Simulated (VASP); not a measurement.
# Si (Fd-3m) in VASP: further runs, part 3 of 3

VASP 6.6.1. Earlier steps stand in the parts before.

### 6 G0W0 quasiparticle levels, PBE

File POSCAR:

```
Si
1.0
    0.0000000000      2.7218511865      2.7218511865
    2.7218511865      0.0000000000      2.7218511865
    2.7218511865      2.7218511865      0.0000000000
Si
2
Direct
    0.5000000000      0.5000000000      0.5000000000
    0.7500000000      0.7500000000      0.7500000000
```

File INCAR.step1:

```
SYSTEM = Si
ALGO = Normal
EDIFF = 1E-8
ENCUT = 520
GGA = PE
ISMEAR = 0
LASPH = .True.
LCHARG = .False.
LREAL = .False.
LWAVE = .True.
NELM = 60
PREC = Accurate
SIGMA = 0.01
```

File INCAR.step2:

```
SYSTEM = Si
ALGO = Exact
EDIFF = 1E-8
ENCUT = 520
GGA = PE
ISMEAR = 0
ISTART = 1
LASPH = .True.
LCHARG = .False.
LOPTICS = .True.
LREAL = .False.
LWAVE = .True.
NBANDS = 52
NELM = 1
PREC = Accurate
SIGMA = 0.01
```

File INCAR.step3:

```
SYSTEM = Si
ALGO = EVGW0
EDIFF = 1E-8
ENCUT = 520
ENCUTGW = 150
GGA = PE
ISMEAR = 0
ISTART = 1
LASPH = .True.
LCHARG = .False.
LREAL = .False.
LWAVE = .False.
NBANDS = 52
NBANDSGW = 12
NELMGW = 1
NOMEGA = 48
PREC = Accurate
PRECFOCK = Fast
SIGMA = 0.01
```

File KPOINTS:

```
k-points
0
Gamma
  3 3 3
  0 0 0
```

Potentials or basis: VASP PAW PBE potentials, release 64 (Si_GW).

The run is started by

```
$ cat potpaw_PBE.64/Si_GW/POTCAR > POTCAR
$ cp INCAR.step1 INCAR
$ mpirun -np 1 vasp_std > vasp.out
$ cp INCAR.step2 INCAR
$ mpirun -np 1 vasp_std > vasp.out
$ cp INCAR.step3 INCAR
$ mpirun -np 1 vasp_std > vasp.out
```

OUTCAR:

```text
SYSTEM = Si
   EDIFF = 1E-8
   ENCUT = 520
   ENCUTGW = 150
   GGA = PE
   ISMEAR = 0
   ISTART = 1
   LASPH = .True.
   LREAL = .False.
   NELMGW = 1
   PREC = Accurate
   PRECFOCK = Fast

 Found      4 irreducible k-points:

 Following reciprocal coordinates:
            Coordinates               Weight
  0.000000  0.000000  0.000000      1.000000
  0.333333  0.000000  0.000000      8.000000
  0.333333  0.333333  0.000000      6.000000
 -0.333333  0.333333  0.000000     12.000000
   k-points           NKPTS =      4   k-points in BZ     NKDIM =     27   number of bands    NBANDS=     52
   number of dos      NEDOS =    301   number of ions     NIONS =      2
   total plane-waves  NPLWV =  27000
   dimension x,y,z NGX =    30 NGY =   30 NGZ =   30
   dimension x,y,z NGXF=    60 NGYF=   60 NGZF=   60
   ions per type =               2
   NGX,Y,Z   is equivalent  to a cutoff of  12.96, 12.96, 12.96 a.u.
   NGXF,Y,Z  is equivalent  to a cutoff of  25.91, 25.91, 25.91 a.u.
 SYSTEM =  Si
   PREC   = accura    normal or accurate (medium, high low for compatibility)
   ISTART =      1    job   : 0-new  1-cont  2-samecut
   ICHARG =      0    charge: 1-file 2-atom 10-const
   ISPIN  =      1    spin polarized calculation?
   LNONCOLLINEAR =      F non collinear calculations
   LSORBIT =      F    spin-orbit coupling
   LASPH  =      T    aspherical Exc in radial PAW
   ENCUT  =  520.0 eV  38.22 Ry    6.18 a.u.   7.16  7.16  7.16*2*pi/ulx,y,z
   NELM   =     60;   NELMIN=  2; NELMDL=  0     # of ELM steps
   EDIFF  = 0.1E-07   stopping-criterion for ELM
   LREAL  =      F    real-space projection
   EDIFFG = 0.1E-06   stopping-criterion for IOM
   NSW    =      0    number of steps for IOM
   IBRION =     -1    ionic relax: 0-MD 1-quasi-New 2-CG
   NFREE  =      0    steps in history (QN), initial steepest desc. (CG)
   ISIF   =      0    stress and relaxation
   ISYM   =      3    0-nonsym 1-usesym 2-fastsym
   POTIM  = 0.5000    time-step for ionic-motion
   TEBEG  =    0.0;   TEEND  =   0.0 temperature during run
   PSTRESS=    0.0 pullay stress
   NELECT =       8.0000    total number of electrons
   NUPDOWN=      -1.0000    fix difference up-down
   EMIN   =  10.00;   EMAX   =-10.00  energy-range for DOS
   EFERMI =   0.00;   METHOD = LEGACY
   ISMEAR =     0;   SIGMA  =   0.01  broadening in eV -4-tet -1-fermi 0-gaus
   EFERMI_NEDOS =   21; number of points for ismear=-14 and -15
   IALGO  =     38    algorithm
   IMIX   =      4    mixing-type and parameters
     AMIX     =   0.40;   BMIX     =  1.00
     AMIX_MAG =   1.60;   BMIX_MAG =  1.00
  volume/ion in A,a.u.               =      20.16       136.08
  Fermi-wavevector in a.u.,A,eV,Ry     =   0.954766  1.804247 12.402783  0.911579
  Thomas-Fermi vector in A             =   2.083543
   LORBIT       =      0    0 simple, 1 ext, 2 COOP (PROOUT), +10 PAW based schemes
   GGA     = PE    functional components
   LHFCALC =     T    Hartree Fock is set to
   PRECFOCK=fast      Normal, Fast or Accurate (Low or Medium for compatibility)
   ENCUT4O =  -1.0   cutoff for four orbital integrals eV
   NKREDX  =     1    reduce k-point grid by
   NKREDY  =     1    reduce k-point grid by
   NKREDZ  =     1    reduce k-point grid by
   AEXX    =    1.0000 exact exchange contribution
   HFSCREEN=    0.0000 screening length (either q_TF or 0.3 A-1)
   HFSCREENC=   0.0000 screening length for correlation (either q_TF or 0.3 A-1)
   ENCUTFOCK=  -1.0 apply spherical cutoff to Coloumb kernel
   IVDW    =     0    specifies the selected vdW correction
   LEPSILON=     F    determine dielectric tensor
   LRPA    =     F    only Hartree local field effects (RPA)
   LRPAFORCE           =     F    calculate RPA forces
   ENCUTGW             = 150.0    cutoff for response function in eV
   ENCUTGWSOFT         = 120.0    soft cutoff for Coulomb kernel in GW response function in eV
   ENCUTLF             =  -1.0    cutoff for local field effects
   NELMGW              =     1    number of iterations in solving QP/BSE equation
   NELMHF              =     1    number of iterations in the inner HF iteration
   NKREDLFX            =     1    NKREDLFY  =   1   NKREDLFZ  =   1
 non-spin polarized calculation
 Gauss-broadening in eV      SIGMA  =   0.01
  energy-cutoff  :      520.00
  volume of cell :       40.33
 maximum number of plane-waves:      1093
 NGX is ok and might be reduce to    30
  NGX = 16; NGY = 16; NGZ = 16
   NGX = 15   NGY = 15   NGZ = 15
 maximum number of plane-waves:       172

 QP shifts <psi_nk| G(iteration)W_0 |psi_nk>: iteration 1
 for sc-GW calculations column KS-energies equals QP-energies in previous step
 and V_xc(KS)=  KS-energies - (<T + V_ion + V_H > + <T+V_H+V_ion>^1  + <V_x>^1)

 k-point   1 :       0.0000    0.0000    0.0000
  band No.  KS-energies  QP-energies   sigma(KS)   V_xc(KS)     V^pw_x(r,r')   Z            occupation Imag(sigma)

      1      -6.4325      -6.9137     -11.0578     -10.4342     -17.4248       0.7717       2.0000       1.3598
      2       5.5010       5.2151     -11.7987     -11.4220     -13.4294       0.7589       2.0000       0.0624
      3       5.5010       5.2151     -11.7987     -11.4220     -13.4294       0.7589       2.0000       0.0624
      4       5.5010       5.2151     -11.7987     -11.4220     -13.4294       0.7589       2.0000       0.0624
      5       8.0159       8.3492      -9.6348     -10.0708      -5.3656       0.7645       0.0000      -0.1117
      6       8.0159       8.3492      -9.6348     -10.0708      -5.3656       0.7645       0.0000      -0.1117
      7       8.0159       8.3492      -9.6348     -10.0708      -5.3656       0.7645       0.0000      -0.1117
      8       8.7867       9.2798     -10.3844     -11.0338      -5.5736       0.7593       0.0000      -0.1409
      9      13.1686      13.6488      -9.3479      -9.9884      -4.1510       0.7498       0.0000      -0.2331
     10      13.1686      13.6488      -9.3479      -9.9884      -4.1510       0.7498       0.0000      -0.2331
     11      13.4319      13.3104      -7.7592      -7.6090      -2.4805       0.8093       0.0000      -0.3586
     12      16.6687      16.6776      -8.2371      -8.2486      -2.1676       0.7685       0.0000      -0.6503

 k-point   2 :       0.3333    0.0000    0.0000
  band No.  KS-energies  QP-energies   sigma(KS)   V_xc(KS)     V^pw_x(r,r')   Z            occupation Imag(sigma)

      1      -5.0624      -5.4363     -11.1248     -10.5993     -17.0079       0.7116       2.0000       1.0195
      2       0.1680      -0.2303     -11.0577     -10.5201     -14.3245       0.7410       2.0000       0.2690
      3       4.4959       4.1917     -11.5540     -11.1529     -13.4035       0.7584       2.0000       0.0772
      4       4.4959       4.1917     -11.5540     -11.1529     -13.4035       0.7584       2.0000       0.0772
      5       7.2191       7.5184      -9.7101     -10.1028      -5.4756       0.7621       0.0000      -0.0926
      6       8.9605       9.2866      -9.4426      -9.8665      -4.9457       0.7693       0.0000      -0.1533
      7       8.9605       9.2866      -9.4426      -9.8665      -4.9457       0.7693       0.0000      -0.1533
      8      13.3234      13.4011      -8.7565      -8.8577      -3.1418       0.7675       0.0000      -0.3836
      9      13.4333      13.7716      -9.3446      -9.7888      -3.9515       0.7615       0.0000      -0.3439
     10      13.4333      13.7716      -9.3446      -9.7888      -3.9515       0.7615       0.0000      -0.3439
     11      14.5657      14.7394      -8.9263      -9.1563      -3.3876       0.7551       0.0000      -0.3670
     12      19.0511      19.1797      -9.0391      -9.2111      -2.6653       0.7473       0.0000      -0.7662

 k-point   3 :       0.3333    0.3333    0.0000
  band No.  KS-energies  QP-energies   sigma(KS)   V_xc(KS)     V^pw_x(r,r')   Z            occupation Imag(sigma)

      1      -4.5372      -4.9216     -11.1633     -10.6187     -16.7869       0.7058       2.0000       0.9086
      2       0.4885       0.1354     -11.6189     -11.1431     -14.8598       0.7421       2.0000       0.2480
      3       3.0777       2.7189     -11.1853     -10.7047     -13.4408       0.7466       2.0000       0.0917
      4       3.0777       2.7189     -11.1853     -10.7047     -13.4408       0.7466       2.0000       0.0917
      5       6.2001       6.3599      -8.9534      -9.1598      -5.0102       0.7746       0.0000      -0.0785
      6       7.4601       7.6258      -8.6641      -8.8783      -4.3832       0.7736       0.0000      -0.1059
      7      12.7125      13.1418     -10.1367     -10.7082      -4.7381       0.7511       0.0000      -0.3420
      8      12.7125      13.1418     -10.1367     -10.7082      -4.7381       0.7511       0.0000      -0.3420
      9      15.2618      15.7587     -10.2903     -10.9515      -4.4190       0.7515       0.0000      -0.4279
     10      15.3032      15.7670      -9.4388     -10.0362      -3.7356       0.7763       0.0000      -0.4373
     11      18.5419      18.6080      -8.7824      -8.8701      -2.5853       0.7542       0.0000      -0.7005
     12      18.8954      19.2164      -9.6330     -10.0601      -2.8964       0.7515       0.0000      -0.9780

 k-point   4 :      -0.3333    0.3333    0.0000
  band No.  KS-energies  QP-energies   sigma(KS)   V_xc(KS)     V^pw_x(r,r')   Z            occupation Imag(sigma)

      1      -3.1839      -3.5546     -11.4209     -10.9017     -16.4742       0.7139       2.0000       0.6837
      2      -1.2644      -1.6396     -11.4080     -10.8864     -15.5005       0.7193       2.0000       0.4108
      3       1.0888       0.6609     -10.4184      -9.8452     -12.9795       0.7465       2.0000       0.1680
      4       3.3836       3.0336     -11.2819     -10.8164     -13.4271       0.7520       2.0000       0.0845
      5       7.0351       7.2216      -8.9029      -9.1441      -4.7336       0.7735       0.0000      -0.0951
      6      11.2760      11.4848      -9.4295      -9.7017      -4.5674       0.7672       0.0000      -0.2392
      7      11.9136      12.3190      -9.7096     -10.2516      -4.3399       0.7480       0.0000      -0.3187
      8      12.5260      12.9179      -9.9862     -10.5051      -4.6736       0.7552       0.0000      -0.3194
      9      12.8638      13.2386      -9.7564     -10.2605      -4.1378       0.7435       0.0000      -0.3587
     10      13.1275      13.4319      -9.3564      -9.7491      -4.1664       0.7753       0.0000      -0.3378
     11      19.8058      19.8797      -8.5636      -8.6612      -2.3236       0.7570       0.0000      -0.7839
     12      20.3684      20.3499      -8.1986      -8.1744      -2.0223       0.7639       0.0000      -0.8377
```

It used 26 s of CPU time on 1 thread of Intel(R) Xeon(R) Platinum 8559C (Emerald Rapids) (shared host), which was overloaded at the time.

The run converged, but some of its settings lie outside the range that counts as converged, so its numbers aren't taken as properties of the crystal.

Results:

```
Band gap on the k mesh, mean-field level : 0.70 eV, indirect (least direct gap 2.51 eV)
Quasiparticle gap                        : 1.14 eV
Least direct quasiparticle gap           : 3.13 eV
```

Caveat: the k mesh is coarse (spacing up to 0.67 Å⁻¹), so the values aren't converged; bands, screening cutoff and mesh are small and nothing is extrapolated, so the quasiparticle values aren't converged; an odd mesh through Γ misses points on the zone boundary, where band edges often lie.
